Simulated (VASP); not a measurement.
# Co2S3 (R-3c) in VASP: notebook

Co2S3 is run at these levels: PBEsol; tasks: single point.

All numbers are computed with VASP 6.6.1; they aren't measurements. Logs are shortened: lines on timing, memory, paths and dates and some standing lists are left out, and cuts for length are marked.

**1. The cell of the first run**

Symmetry: R-3c, No. 167, trigonal system. Conventional cell: a = 5.667 Å, b = 5.667 Å, c = 15.029 Å, α = 90.00°, β = 90.00°, γ = 120.00°. Within 3.0 Å of Co (site symmetry 3) lie 6 S at 2.22 to 2.28 Å and 1 Co at 2.99 Å. Within 3.2 Å of S (site symmetry 2) lie 4 Co at 2.22 to 2.28 Å and 8 S at 2.97 to 3.19 Å.

**2. Single point, PBEsol**

INCAR reads:

```
PREC = Accurate
ENCUT = 520
EDIFF = 1E-6
ISMEAR = 0
SIGMA = 0.05
LREAL = F
LASPH = T
NELM = 60
ALGO = Normal
ISIF = 2
LWAVE = F
LCHARG = F
GGA = PS
NBANDS = 47
```

KPOINTS reads:

```
Automatic mesh
0
Gamma
  6 6 6
```

POSCAR reads:

```
Co2S3
1.0
   -2.8333517518      4.9075091899      0.0000000000
   -5.6667035036      0.0000000000      0.0000000000
   -2.8333517518      1.6358363966      5.0096516132
Co S
4 6
Direct
    0.1506082600      0.1506082600      0.5481752200
    0.3493917400      0.3493917400      0.9518247800
    0.6506082600      0.6506082600      0.0481752200
    0.8493917400      0.8493917400      0.4518247800
    0.4471183400      0.0528816600      0.7500000000
    0.0528816600      0.7500000000      0.7500000000
    0.7500000000      0.4471183400      0.7500000000
    0.2500000000      0.5528816600      0.2500000000
    0.9471183400      0.2500000000      0.2500000000
    0.5528816600      0.9471183400      0.2500000000
```

Potentials or basis: VASP PAW PBE potentials, release 64 (Co, S).

The run is started by

```console
$ cat potpaw_PBE.64/Co/POTCAR potpaw_PBE.64/S/POTCAR > POTCAR
$ mpirun -np 1 vasp_std > vasp.out
```

OUTCAR:

```text
PREC = Accurate
   ENCUT = 520
   EDIFF = 1E-6
   ISMEAR = 0
   LREAL = F
   LASPH = T
   NELM = 60
   ISIF = 2
   GGA = PS

 ion  position               nearest neighbor table
   1  0.151  0.151  0.548-   6 2.22   5 2.22   7 2.22   8 2.28   9 2.28  10 2.28   2 2.99
   2  0.349  0.349  0.952-   5 2.22   6 2.22   7 2.22   8 2.28  10 2.28   9 2.28   1 2.99
   3  0.651  0.651  0.048-  10 2.22   9 2.22   8 2.22   7 2.28   5 2.28   6 2.28   4 2.99
   4  0.849  0.849  0.452-   9 2.22  10 2.22   8 2.22   7 2.28   6 2.28   5 2.28   3 2.99
   5  0.447  0.053  0.750-   2 2.22   1 2.22   3 2.28   4 2.28
   6  0.053  0.750  0.750-   1 2.22   2 2.22   4 2.28   3 2.28
   7  0.750  0.447  0.750-   2 2.22   1 2.22   3 2.28   4 2.28
   8  0.250  0.553  0.250-   3 2.22   4 2.22   2 2.28   1 2.28
   9  0.947  0.250  0.250-   4 2.22   3 2.22   1 2.28   2 2.28
  10  0.553  0.947  0.250-   3 2.22   4 2.22   2 2.28   1 2.28

  LATTYP: Found a trigonal (rhomboedric) cell.
 ALAT       =     5.9833479050
 COS(alpha) =     0.5515206280

  Lattice vectors:

 A1 = (   0.0000000000,  -3.2716727933,   5.0096516132)
 A2 = (   2.8333517518,   1.6358363966,   5.0096516132)
 A3 = (  -2.8333517518,   1.6358363966,   5.0096516132)

Analysis of symmetry for initial positions (statically):
=====================================================================
 Subroutine PRICEL returns:
 Original cell was already a primitive cell.

 Routine SETGRP: Setting up the symmetry group for a
 trigonal (rhombohedral) supercell.

 Subroutine GETGRP returns: Found 12 space group operations
 (whereof  6 operations were pure point group operations)
 out of a pool of 12 trial point group operations.

The static configuration has the point symmetry S_6 .
 The point group associated with its full space group is D_3d.

Analysis of symmetry for dynamics (positions and initial velocities):
=====================================================================
 Subroutine PRICEL returns:
 Original cell was already a primitive cell.

 Routine SETGRP: Setting up the symmetry group for a
 trigonal (rhombohedral) supercell.

 Subroutine GETGRP returns: Found 12 space group operations
 (whereof  6 operations were pure point group operations)
 out of a pool of 12 trial point group operations.

The dynamic configuration has the point symmetry S_6 .
 The point group associated with its full space group is D_3d.

 Subroutine INISYM returns: Found 12 space group operations
 (whereof  6 operations are pure point group operations),
 and found     1 'primitive' translations

[... 120 lines left out ...]
   PSTRESS=    0.0 pullay stress
   NELECT =      72.0000    total number of electrons
   NUPDOWN=      -1.0000    fix difference up-down
   EMIN   =  10.00;   EMAX   =-10.00  energy-range for DOS
   EFERMI =   0.00;   METHOD = LEGACY
   ISMEAR =     0;   SIGMA  =   0.05  broadening in eV -4-tet -1-fermi 0-gaus
   EFERMI_NEDOS =   21; number of points for ismear=-14 and -15
   IALGO  =     38    algorithm
   IMIX   =      4    mixing-type and parameters
     AMIX     =   0.40;   BMIX     =  1.00
     AMIX_MAG =   1.60;   BMIX_MAG =  1.00
  volume/ion in A,a.u.               =      13.93        94.01
  Fermi-wavevector in a.u.,A,eV,Ry     =   1.313770  2.482665 23.483535  1.725991
  Thomas-Fermi vector in A             =   2.444069
   LORBIT       =      0    0 simple, 1 ext, 2 COOP (PROOUT), +10 PAW based schemes
   GGA     = PS    functional components
   LHFCALC =     F    Hartree Fock is set to
   AEXX    =    0.0000 exact exchange contribution
   IVDW    =     0    specifies the selected vdW correction
   LEPSILON=     F    determine dielectric tensor
   LRPA    =     F    only Hartree local field effects (RPA)
 non-spin polarized calculation
 Gauss-broadening in eV      SIGMA  =   0.05
  energy-cutoff  :      520.00
  volume of cell :      139.32
 maximum number of plane-waves:      3775
   NGX = 21   NGY = 21   NGZ = 23

 number of electron      72.0000004 magnetization

 Free energy of the ion-electron system (eV)
  ---------------------------------------------------
  ext. energy  EPLUGINS =         0.00000000
  ---------------------------------------------------
  free energy    TOTEN  =       -62.60847529 eV

  energy without entropy =      -62.60671397  energy(sigma->0) =      -62.60759463

 E-fermi :   8.2013     XC(G=0): -11.7167

 val. band max:        8.1470647813   @ k =   0.5000   0.5000   0.0000
 cond. band min:       8.2022201305   @ k =   0.1667   0.1667   0.0000
 fundamental gap:      0.0551553492
 Fermi energy:         8.2012581835

 k-point     1 :       0.0000    0.0000    0.0000
  band No.  band energies     occupation
      1      -7.7596      2.00000
      2      -5.0019      2.00000
      3      -4.8466      2.00000
      4      -4.8466      2.00000
      5      -4.6313      2.00000
      6      -4.6313      2.00000
[... 1189 lines left out ...]
     46      14.3307      0.00000
     47      15.0229      0.00000

 [... further k-points ...]

------------------------ aborting loop because EDIFF is reached ----------------------------------------

  FORCE on cell =-STRESS in cart. coord.  units (eV):
  Direction    XX          YY          ZZ          XY          YZ          ZX
  --------------------------------------------------------------------------------------
  -------------------------------------------------------------------------------------
  Total       -4.9070684     -4.9070684     -4.5778370     -0.0000000      0.0000000      0.0000000
  in kB      -56.4330541    -56.4330541    -52.6467753     -0.0000000      0.0000000      0.0000000
  external PRESSURE =     -55.1709611 kB  Pullay stress =       0.0000000 kB

 VOLUME and BASIS-vectors are now :
 -----------------------------------------------------------------------------
  energy-cutoff  :      520.00
  volume of cell :      139.32
      direct lattice vectors                 reciprocal lattice vectors
    -2.833351752  4.907509190  0.000000000     0.000000000  0.203769359 -0.066538226
    -5.666703504  0.000000000  0.000000000    -0.176469441 -0.101884679 -0.066538226
    -2.833351752  1.635836397  5.009651613     0.000000000  0.000000000  0.199614679

 POSITION                                       TOTAL-FORCE (eV/Angst)
 -----------------------------------------------------------------------------------
     -2.83335      1.63584      2.74617        -0.000000     -0.000000      0.154907
     -5.66670      3.27167      4.76831         0.000000      0.000000     -0.154907
     -5.66670      3.27167      0.24134        -0.000000     -0.000000      0.154907
     -8.50006      4.90751      2.26348         0.000000      0.000000     -0.154907
     -3.69152      3.42111      3.75724         0.002398      0.004153      0.000000
     -6.52487      1.48639      3.75724         0.002398     -0.004153     -0.000000
     -6.78371      4.90751      3.75724        -0.004796      0.000000     -0.000000
     -4.54969      1.63584      1.25241         0.004796      0.000000      0.000000
     -4.80853      5.05695      1.25241        -0.002398      0.004153      0.000000
     -7.64188      3.12223      1.25241        -0.002398     -0.004153     -0.000000
 -----------------------------------------------------------------------------------
    total drift:                               -0.000000     -0.000000      0.000000

  FREE ENERGIE OF THE ION-ELECTRON SYSTEM (eV)
  ---------------------------------------------------
  free  energy   TOTEN  =       -62.6084752866 eV

  energy  without entropy=      -62.6067139671  energy(sigma->0) =      -62.60759463
```

OSZICAR:

```text
N       E                     dE             d eps       ncg     rms          rms(c)
DAV:   1     0.639540697116E+03    0.63954E+03   -0.31366E+04  3008   0.165E+03
DAV:   2     0.211898964788E+02   -0.61835E+03   -0.59312E+03  3015   0.395E+02
DAV:   3    -0.653373738256E+02   -0.86527E+02   -0.80659E+02  3687   0.156E+02
DAV:   4    -0.707986654816E+02   -0.54613E+01   -0.54121E+01  3499   0.403E+01
DAV:   5    -0.710315734893E+02   -0.23291E+00   -0.23276E+00  4187   0.788E+00    0.332E+01
DAV:   6    -0.898185296988E+02   -0.18787E+02   -0.15292E+02  3888   0.154E+02    0.521E+01
DAV:   7    -0.617300966105E+02    0.28088E+02   -0.63114E+01  3498   0.129E+02    0.108E+01
DAV:   8    -0.627578871656E+02   -0.10278E+01   -0.14623E+01  3342   0.149E+01    0.456E+00
DAV:   9    -0.626145591931E+02    0.14333E+00   -0.48930E-01  4377   0.758E+00    0.158E+00
DAV:  10    -0.626098779901E+02    0.46812E-02   -0.10918E-01  3422   0.153E+00    0.419E-01
DAV:  11    -0.626086364149E+02    0.12416E-02   -0.54746E-03  4345   0.732E-01    0.139E-01
DAV:  12    -0.626084649035E+02    0.17151E-03   -0.78979E-04  4131   0.198E-01    0.903E-02
DAV:  13    -0.626084774004E+02   -0.12497E-04   -0.15284E-04  3634   0.669E-02    0.545E-02
DAV:  14    -0.626084805456E+02   -0.31452E-05   -0.55911E-05  4419   0.473E-02    0.255E-02
DAV:  15    -0.626084754565E+02    0.50891E-05   -0.14007E-05  3435   0.216E-02    0.583E-03
DAV:  16    -0.626084752866E+02    0.16992E-06   -0.44296E-07  2120   0.615E-03
   1 F= -.62608475E+02 E0= -.62607595E+02  d E =-.176132E-02
```

stdout:

```text
POSCAR found type information on POSCAR CoS
 POSCAR found :  2 types and      10 ions
 scaLAPACK will be used
 -----------------------------------------------------------------------------
|                                                                             |
|                                                                             |
|     You enforced a specific xc type in the INCAR file but a different       |
|     I HOPE YOU KNOW WHAT YOU ARE DOING!                                     |
|                                                                             |
 -----------------------------------------------------------------------------

 LDA part: xc-table for (Slater+PW92), standard interpolation
 POSCAR, INCAR and KPOINTS ok, starting setup
 FFT: planning ... GRIDC
 FFT: planning ... GRID_SOFT
 FFT: planning ... GRID
 WAVECAR not read
 entering main loop
```

It took 9.5 min on 1 thread of Intel Xeon 8259CL, shared host; peak memory 0.35 GiB.

What came out:

| Item | Value |
| --- | --- |
| Free energy | -62.6085 eV |
| Pressure | -5.5 GPa |
| Largest force | 0.155 eV/Å |
| Band gap on the k mesh | zero (bands 36 and 37 overlap by 0.29 eV) |

Forces on the atoms (eV/Å):
```
Co   0.000  0.000  0.155
Co   0.000  0.000 -0.155
Co   0.000  0.000  0.155
Co   0.000  0.000 -0.155
S    0.002  0.004  0.000
S    0.002 -0.004  0.000
S   -0.005  0.000  0.000
S    0.005  0.000  0.000
S   -0.002  0.004  0.000
S   -0.002 -0.004  0.000
```

Levels at points of the mesh, in eV from the Fermi level:
| k point | band 33 | band 34 | band 35 | band 36 | band 37 | band 38 | band 39 | band 40 |
| --- | --- | --- | --- | --- | --- | --- | --- | --- |
| (0.00, 0.00, 0.00) | -0.64 | -0.32 | -0.32 | 0.23 | 0.26 | 0.26 | 0.81 | 0.81 |
| (0.50, 0.00, 0.00) | -0.96 | -0.96 | -0.58 | -0.58 | 0.75 | 0.75 | 1.04 | 1.04 |
| (0.50, 0.50, 0.00) | -0.82 | -0.75 | -0.66 | -0.49 | -0.05 | 0.37 | 0.41 | 1.09 |
| (0.00, 0.00, 0.50) | -0.94 | -0.94 | -0.92 | -0.92 | 0.74 | 0.74 | 0.74 | 0.74 |

Caveat: the cell stands under tension; the PAW data sets were made with another functional, which shifts forces and pressure a little; the run has no spin polarisation.

**3. Single point, PBEsol**

This run uses another cell than the first one, of 14.77 Å³/atom.

INCAR reads:

```
PREC = Accurate
ENCUT = 520
EDIFF = 1E-6
ISMEAR = 0
SIGMA = 0.05
LREAL = False
LASPH = True
NELM = 100
ALGO = Normal
ISIF = 2
LWAVE = False
LCHARG = False
GGA = PS
NBANDS = 47
```

KPOINTS reads:

```
regular mesh
0
Gamma
  6 6 6
```

Edit POSCAR of step 2 so:

```diff
@@ -2,5 +2,5 @@
 1.0
-   -2.8333517518      4.9075091899      0.0000000000
-   -5.6667035036      0.0000000000      0.0000000000
-   -2.8333517518      1.6358363966      5.0096516132
+   -2.8889217766      5.0037592962      0.0000000000
+   -5.7778435531      0.0000000000      0.0000000000
+   -2.8889217766      1.6679197654      5.1079050207
 Co S
```

Potentials or basis: VASP PAW PBE potentials, release 64 (Co, S).

The run is started by

```console
$ cat potpaw_PBE.64/Co/POTCAR potpaw_PBE.64/S/POTCAR > POTCAR
$ mpirun -np 1 vasp_std > vasp.out
```

OUTCAR:

```text
PREC = Accurate
   ENCUT = 520
   EDIFF = 1E-6
   ISMEAR = 0
   LREAL = False
   LASPH = True
   NELM = 100
   ISIF = 2
   GGA = PS

 ion  position               nearest neighbor table
   1  0.151  0.151  0.548-   6 2.27   7 2.27   5 2.27   8 2.32  10 2.32   9 2.32   2 3.05
   2  0.349  0.349  0.952-   5 2.27   6 2.27   7 2.27   8 2.32  10 2.32   9 2.32   1 3.05
   3  0.651  0.651  0.048-  10 2.27   9 2.27   8 2.27   7 2.32   5 2.32   6 2.32   4 3.05
   4  0.849  0.849  0.452-   9 2.27   8 2.27  10 2.27   7 2.32   5 2.32   6 2.32   3 3.05
   5  0.447  0.053  0.750-   2 2.27   1 2.27   3 2.32   4 2.32
[... 1426 lines left out ...]
  external PRESSURE =    -125.6690318 kB  Pullay stress =       0.0000000 kB

 VOLUME and BASIS-vectors are now :
 -----------------------------------------------------------------------------
  energy-cutoff  :      520.00
  volume of cell :      147.67
      direct lattice vectors                 reciprocal lattice vectors
    -2.888921777  5.003759296  0.000000000     0.000000000  0.199849741 -0.065258326
    -5.777843553  0.000000000  0.000000000    -0.173074953 -0.099924871 -0.065258326
    -2.888921777  1.667919765  5.107905021     0.000000000  0.000000000  0.195774979

 POSITION                                       TOTAL-FORCE (eV/Angst)
 -----------------------------------------------------------------------------------
     -2.88892      1.66792      2.80003         0.000000      0.000000     -0.010861
     -5.77784      3.33584      4.86183        -0.000000      0.000000      0.010861
     -5.77784      3.33584      0.24607         0.000000      0.000000     -0.010861
     -8.66677      5.00376      2.30788        -0.000000      0.000000      0.010861
     -3.76392      3.48821      3.83093         0.065708      0.113810     -0.000000
     -6.65284      1.51555      3.83093         0.065708     -0.113810     -0.000000
     -6.91676      5.00376      3.83093        -0.131417      0.000000      0.000000
     -4.63892      1.66792      1.27698         0.131417      0.000000     -0.000000
     -4.90284      5.15613      1.27698        -0.065708      0.113810     -0.000000
     -7.79176      3.18347      1.27698        -0.065708     -0.113810      0.000000
 -----------------------------------------------------------------------------------
    total drift:                                0.000000      0.000000      0.000000

  FREE ENERGIE OF THE ION-ELECTRON SYSTEM (eV)
  ---------------------------------------------------
  free  energy   TOTEN  =       -62.1294536220 eV

  energy  without entropy=      -62.1273414477  energy(sigma->0) =      -62.12839753
```

stdout:

```text
POSCAR found type information on POSCAR CoS
 POSCAR found :  2 types and      10 ions
 scaLAPACK will be used
 -----------------------------------------------------------------------------
|                                                                             |
|                                                                             |
|     You enforced a specific xc type in the INCAR file but a different       |
|     I HOPE YOU KNOW WHAT YOU ARE DOING!                                     |
|                                                                             |
 -----------------------------------------------------------------------------

 LDA part: xc-table for (Slater+PW92), standard interpolation
 POSCAR, INCAR and KPOINTS ok, starting setup
 FFT: planning ... GRIDC
 FFT: planning ... GRID_SOFT
 FFT: planning ... GRID
 WAVECAR not read
 entering main loop
```

Wall time 11 min (1 thread of Intel Xeon 8259CL, shared host); peak memory 0.41 GiB.

Results:

```yaml
Free_energy: -62.1295 eV
Pressure: -12.6 GPa
Largest_force: 0.131 eV/Å
Band_gap_on_the_k_mesh: zero (bands 36 and 37 overlap by 0.29 eV)
```

Forces in eV/Å, atoms in the order of the input:
```
Co   0.000  0.000 -0.011
Co   0.000  0.000  0.011
Co   0.000  0.000 -0.011
Co   0.000  0.000  0.011
S    0.066  0.114  0.000
S    0.066 -0.114  0.000
S   -0.131  0.000  0.000
S    0.131  0.000  0.000
S   -0.066  0.114  0.000
S   -0.066 -0.114  0.000
```

Levels at points of the mesh, in eV from the Fermi level:
| k point | band 32 | band 33 | band 34 | band 35 | band 36 | band 37 | band 38 | band 39 | band 40 | band 41 |
| --- | --- | --- | --- | --- | --- | --- | --- | --- | --- | --- |
| (0.00, 0.00, 0.00) | -1.23 | -0.54 | -0.27 | -0.27 | 0.22 | 0.25 | 0.25 | 0.78 | 0.78 | 1.77 |
| (0.50, 0.00, 0.00) | -0.95 | -0.83 | -0.83 | -0.49 | -0.49 | 0.74 | 0.74 | 0.98 | 0.98 | 1.36 |
| (0.50, 0.50, 0.00) | -0.99 | -0.70 | -0.63 | -0.56 | -0.43 | -0.06 | 0.37 | 0.40 | 1.00 | 1.24 |
| (0.00, 0.00, 0.50) | -0.82 | -0.81 | -0.81 | -0.81 | -0.81 | 0.71 | 0.71 | 0.71 | 0.71 | 1.69 |

Caveat: the cell stands under tension; the PAW data sets were made with another functional, which shifts forces and pressure a little; the run has no spin polarisation. Spin polarisation is off, so any magnetic state and its effect on volume and gap are missing.

The gap in the log of VASP goes by the Fermi energy; the results here count the filled bands.